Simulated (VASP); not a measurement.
# BaO (Fm-3m) in VASP: single point with LDA

Aim: the single point of BaO with LDA.

Everything below comes from runs of VASP 6.6.1. Logs are shortened: lines on timing, memory, paths and dates and some standing lists are left out, and cuts for length are marked.

## 1. The cell of the first run

The structure is cubic, space group Fm-3m (No. 225). Conventional cell: a = 5.500 Å, b = 5.500 Å, c = 5.500 Å, α = 90.00°, β = 90.00°, γ = 90.00°. Within 3.6 Å of Ba (site symmetry m-3m) lie 6 O at 2.75 Å. Within 3.6 Å of O (site symmetry m-3m) lie 6 Ba at 2.75 Å.

## 2. Single point, LDA

Contents of INCAR:

```
SYSTEM = BaO
PREC = Accurate
ENCUT = 600
EDIFF = 1E-6
ISMEAR = 0
SIGMA = 0.01
LREAL = .False.
LASPH = .True.
NELM = 120
ALGO = Normal
ISIF = 2
LWAVE = .False.
LCHARG = .False.
NBANDS = 15
GGA_COMPAT = .False.
LUSENCCL = .False.
```

Contents of KPOINTS:

```
regular mesh
0
Gamma
  4 4 4
  0 0 0
```

Contents of POSCAR:

```
BaO
1.0
    0.0000000000      2.7500000000      2.7500000000
    2.7500000000      0.0000000000      2.7500000000
    2.7500000000      2.7500000000      0.0000000000
Ba O
1 1
Direct
    0.0000000000      0.0000000000      0.0000000000
    0.5000000000      0.5000000000      0.5000000000
```

Potentials or basis: VASP PAW LDA potentials, release 64 (Ba_sv, O).

Run with:

```sh
> cat potpaw_LDA.64/Ba_sv/POTCAR potpaw_LDA.64/O/POTCAR > POTCAR
> mpirun -np 1 vasp_std > vasp.out
```

OUTCAR:

```text
SYSTEM = BaO
   PREC = Accurate
   ENCUT = 600
   EDIFF = 1E-6
   ISMEAR = 0
   LREAL = .False.
   LASPH = .True.
   NELM = 120
   ISIF = 2

 ion  position               nearest neighbor table
   1  0.000  0.000  0.000-   2 2.75   2 2.75   2 2.75   2 2.75   2 2.75   2 2.75
   2  0.500  0.500  0.500-   1 2.75   1 2.75   1 2.75   1 2.75   1 2.75   1 2.75

  LATTYP: Found a face centered cubic cell.
 ALAT       =     5.5000000000

  Lattice vectors:

 A1 = (   0.0000000000,   2.7500000000,   2.7500000000)
 A2 = (   2.7500000000,   0.0000000000,   2.7500000000)
 A3 = (   2.7500000000,   2.7500000000,   0.0000000000)

Analysis of symmetry for initial positions (statically):
=====================================================================
 Subroutine PRICEL returns:
 Original cell was already a primitive cell.

 Routine SETGRP: Setting up the symmetry group for a
 face centered cubic supercell.

 Subroutine GETGRP returns: Found 48 space group operations
 (whereof 48 operations were pure point group operations)
 out of a pool of 48 trial point group operations.

The static configuration has the point symmetry O_h .

Analysis of symmetry for dynamics (positions and initial velocities):
=====================================================================
 Subroutine PRICEL returns:
 Original cell was already a primitive cell.

 Routine SETGRP: Setting up the symmetry group for a
 face centered cubic supercell.

 Subroutine GETGRP returns: Found 48 space group operations
 (whereof 48 operations were pure point group operations)
 out of a pool of 48 trial point group operations.

The dynamic configuration has the point symmetry O_h .

 Subroutine INISYM returns: Found 48 space group operations
 (whereof 48 operations are pure point group operations),
 and found     1 'primitive' translations

----------------------------------------------------------------------------------------

                                     Primitive cell

  volume of cell :      41.5938

  direct lattice vectors                    reciprocal lattice vectors
     0.000000000  2.750000000  2.750000000    -0.181818182  0.181818182  0.181818182
     2.750000000  0.000000000  2.750000000     0.181818182 -0.181818182  0.181818182
     2.750000000  2.750000000  0.000000000     0.181818182  0.181818182 -0.181818182

  length of vectors
     3.889087297  3.889087297  3.889087297     0.314918329  0.314918329  0.314918329

  position of ions in fractional coordinates (direct lattice)
     0.000000000  0.000000000  0.000000000
     0.500000000  0.500000000  0.500000000

  ion indices of the primitive-cell ions
   primitive index   ion index
                 1           1
                 2           2

----------------------------------------------------------------------------------------

 KPOINTS: regular mesh

Automatic generation of k-mesh.
 Grid dimensions read from file:
 generate k-points for:    4    4    4

 Generating k-lattice:

  Cartesian coordinates                     Fractional coordinates (reciprocal lattice)
    -0.045454545  0.045454545  0.045454545     0.250000000  0.000000000  0.000000000
     0.045454545 -0.045454545  0.045454545     0.000000000  0.250000000  0.000000000
     0.045454545  0.045454545 -0.045454545     0.000000000  0.000000000  0.250000000

  Length of vectors
     0.078729582  0.078729582  0.078729582

  Shift w.r.t. Gamma in fractional coordinates (k-lattice)
     0.000000000  0.000000000  0.000000000

 Subroutine IBZKPT returns following result:
 ===========================================

 Found      8 irreducible k-points:

 Following reciprocal coordinates:
            Coordinates               Weight
  0.000000  0.000000  0.000000      1.000000
  0.250000  0.000000  0.000000      8.000000
  0.500000  0.000000  0.000000      4.000000
  0.250000  0.250000  0.000000      6.000000
  0.500000  0.250000  0.000000     24.000000
 -0.250000  0.250000  0.000000     12.000000
  0.500000  0.500000  0.000000      3.000000
 -0.250000  0.500000  0.250000      6.000000
   k-points           NKPTS =      8   k-points in BZ     NKDIM =      8   number of bands    NBANDS=     15
   number of dos      NEDOS =    301   number of ions     NIONS =      2
   total plane-waves  NPLWV =  32768
   dimension x,y,z NGX =    32 NGY =   32 NGZ =   32
   dimension x,y,z NGXF=    64 NGYF=   64 NGZF=   64
   ions per type =               1   1
   NGX,Y,Z   is equivalent  to a cutoff of  13.68, 13.68, 13.68 a.u.
   NGXF,Y,Z  is equivalent  to a cutoff of  27.36, 27.36, 27.36 a.u.
 SYSTEM =  BaO
   PREC   = accura    normal or accurate (medium, high low for compatibility)
   ISTART =      0    job   : 0-new  1-cont  2-samecut
   ICHARG =      2    charge: 1-file 2-atom 10-const
   ISPIN  =      1    spin polarized calculation?
   LNONCOLLINEAR =      F non collinear calculations
   LSORBIT =      F    spin-orbit coupling
   LASPH  =      T    aspherical Exc in radial PAW
   ENCUT  =  600.0 eV  44.10 Ry    6.64 a.u.   7.77  7.77  7.77*2*pi/ulx,y,z
   NELM   =    120;   NELMIN=  2; NELMDL= -5     # of ELM steps
   EDIFF  = 0.1E-05   stopping-criterion for ELM
   LREAL  =      F    real-space projection
   EDIFFG = 0.1E-04   stopping-criterion for IOM
   NSW    =      0    number of steps for IOM
   IBRION =     -1    ionic relax: 0-MD 1-quasi-New 2-CG
   NFREE  =      0    steps in history (QN), initial steepest desc. (CG)
   ISIF   =      2    stress and relaxation
   ISYM   =      2    0-nonsym 1-usesym 2-fastsym
   POTIM  = 0.5000    time-step for ionic-motion
   TEBEG  =    0.0;   TEEND  =   0.0 temperature during run
   PSTRESS=    0.0 pullay stress
   NELECT =      16.0000    total number of electrons
   NUPDOWN=      -1.0000    fix difference up-down
   EMIN   =  10.00;   EMAX   =-10.00  energy-range for DOS
   EFERMI =   0.00;   METHOD = LEGACY
   ISMEAR =     0;   SIGMA  =   0.01  broadening in eV -4-tet -1-fermi 0-gaus
   EFERMI_NEDOS =   21; number of points for ismear=-14 and -15
   IALGO  =     38    algorithm
   IMIX   =      4    mixing-type and parameters
     AMIX     =   0.40;   BMIX     =  1.00
     AMIX_MAG =   1.60;   BMIX_MAG =  1.00
  volume/ion in A,a.u.               =      20.80       140.34
  Fermi-wavevector in a.u.,A,eV,Ry     =   1.190617  2.249940 19.287200  1.417569
  Thomas-Fermi vector in A             =   2.326698
   LORBIT       =      0    0 simple, 1 ext, 2 COOP (PROOUT), +10 PAW based schemes
   GGA     = CA    functional components
   LHFCALC =     F    Hartree Fock is set to
   AEXX    =    0.0000 exact exchange contribution
   IVDW    =     0    specifies the selected vdW correction
   LEPSILON=     F    determine dielectric tensor
   LRPA    =     F    only Hartree local field effects (RPA)
 non-spin polarized calculation
 Gauss-broadening in eV      SIGMA  =   0.01
  energy-cutoff  :      600.00
  volume of cell :       41.59
 maximum number of plane-waves:      1411
   NGX = 15   NGY = 15   NGZ = 15

 number of electron      15.9999997 magnetization

 Free energy of the ion-electron system (eV)
  ---------------------------------------------------
  ext. energy  EPLUGINS =         0.00000000
  ---------------------------------------------------
  free energy    TOTEN  =       -13.10737780 eV

  energy without entropy =      -13.10737780  energy(sigma->0) =      -13.10737780

 E-fermi :   1.7487     XC(G=0): -10.1649

 val. band max:        1.6952220050   @ k =   0.5000   0.5000   0.0000
 cond. band min:       3.4339356348   @ k =   0.5000   0.5000   0.0000
 fundamental gap:      1.7387136298
 Fermi energy:         1.7487019260

 k-point     1 :       0.0000    0.0000    0.0000
  band No.  band energies     occupation
      1     -24.0694      2.00000
      2     -13.0626      2.00000
      3      -8.5384      2.00000
      4      -8.5384      2.00000
      5      -8.5384      2.00000
      6       1.2744      2.00000
      7       1.2744      2.00000
      8       1.2744      2.00000
      9       5.1016      0.00000
     10       6.2729      0.00000
     11       6.2729      0.00000
     12       6.2729      0.00000
     13       8.6422      0.00000
     14       8.6422      0.00000
     15      11.3771      0.00000

 k-point     2 :       0.2500    0.0000    0.0000
  band No.  band energies     occupation
      1     -23.9282      2.00000
      2     -13.4863      2.00000
      3      -8.6399      2.00000
      4      -8.6045      2.00000
      5      -8.6045      2.00000
      6       0.2509      2.00000
      7       0.6115      2.00000
      8       0.6115      2.00000
      9       6.0290      0.00000
     10       7.3907      0.00000
     11       7.3926      0.00000
     12       7.3926      0.00000
     13      10.0928      0.00000
     14      10.0928      0.00000
     15      14.5632      0.00000

 k-point     3 :       0.5000    0.0000    0.0000
  band No.  band energies     occupation
      1     -23.7788      2.00000
      2     -13.9090      2.00000
      3      -8.7268      2.00000
      4      -8.6673      2.00000
      5      -8.6673      2.00000
      6      -0.4761      2.00000
      7       0.0765      2.00000
      8       0.0765      2.00000
      9       6.5335      0.00000
     10       8.8760      0.00000
     11       8.8760      0.00000
     12       9.7582      0.00000
     13      12.3963      0.00000
     14      12.3963      0.00000
     15      15.0118      0.00000
[... 55 lines left out ...]
 k-point     7 :       0.5000    0.5000    0.0000
  band No.  band energies     occupation
      1     -23.7018      2.00000
      2     -13.2649      2.00000
      3     -10.1747      2.00000
      4      -9.1838      2.00000
      5      -9.1838      2.00000
      6       1.4943      2.00000
      7       1.4943      2.00000
      8       1.6952      2.00000
      9       3.4339      0.00000
     10       7.7098      0.00000
     11      10.6990      0.00000
     12      10.9747      0.00000
     13      11.6243      0.00000
     14      11.6243      0.00000
     15      15.0801      0.00000

 k-point     8 :      -0.2500    0.5000    0.2500
  band No.  band energies     occupation
      1     -23.6957      2.00000
      2     -13.4949      2.00000
      3      -9.7153      2.00000
      4      -9.7153      2.00000
      5      -8.5937      2.00000
      6       0.2366      2.00000
      7       1.4652      2.00000
      8       1.4652      2.00000
      9       6.1704      0.00000
     10       6.1704      0.00000
     11       8.6153      0.00000
     12      11.5940      0.00000
     13      11.6492      0.00000
     14      13.5045      0.00000
     15      14.9656      0.00000

------------------------ aborting loop because EDIFF is reached ----------------------------------------

  FORCE on cell =-STRESS in cart. coord.  units (eV):
  Direction    XX          YY          ZZ          XY          YZ          ZX
  --------------------------------------------------------------------------------------
  -------------------------------------------------------------------------------------
  Total       -0.2457551     -0.2457551     -0.2457551      0.0000000      0.0000000      0.0000000
  in kB       -9.4664053     -9.4664053     -9.4664053      0.0000000      0.0000000      0.0000000
  external PRESSURE =      -9.4664053 kB  Pullay stress =       0.0000000 kB

 VOLUME and BASIS-vectors are now :
 -----------------------------------------------------------------------------
  energy-cutoff  :      600.00
  volume of cell :       41.59
      direct lattice vectors                 reciprocal lattice vectors
     0.000000000  2.750000000  2.750000000    -0.181818182  0.181818182  0.181818182
     2.750000000  0.000000000  2.750000000     0.181818182 -0.181818182  0.181818182
     2.750000000  2.750000000  0.000000000     0.181818182  0.181818182 -0.181818182

 POSITION                                       TOTAL-FORCE (eV/Angst)
 -----------------------------------------------------------------------------------
      0.00000      0.00000      0.00000         0.000000      0.000000      0.000000
      2.75000      2.75000      2.75000         0.000000      0.000000      0.000000
 -----------------------------------------------------------------------------------
    total drift:                                0.000000     -0.000000      0.000000

  FREE ENERGIE OF THE ION-ELECTRON SYSTEM (eV)
  ---------------------------------------------------
  free  energy   TOTEN  =       -13.1073778019 eV

  energy  without entropy=      -13.1073778019  energy(sigma->0) =      -13.10737780
```

It took 14 s on 1 × NVIDIA H100 80GB with 1 thread of AMD EPYC 7R13 (Zen 3), shared host; peak memory 1.2 GiB.

What came out:

- Free energy: -13.1074 eV
- Pressure: -0.9 GPa
- Band gap on the k mesh: 1.74 eV

Levels at points of the mesh, in eV from the valence-band top:
```
           k point  band 5  band 6  band 7  band 8  band 9  band 10  band 11  band 12
(0.00, 0.00, 0.00)  -10.23   -0.42   -0.42   -0.42    3.41     4.58     4.58     4.58
(0.50, 0.00, 0.00)  -10.36   -2.17   -1.62   -1.62    4.84     7.18     7.18     8.06
(0.50, 0.50, 0.00)  -10.88   -0.20   -0.20    0.00    1.74     6.01     9.00     9.28
```

Caveat: the k points lie up to 0.49 Å⁻¹ apart; spin-orbit coupling is left out, which moves the levels of the heavy elements. As with any semilocal functional, this LDA gap is likely too small.
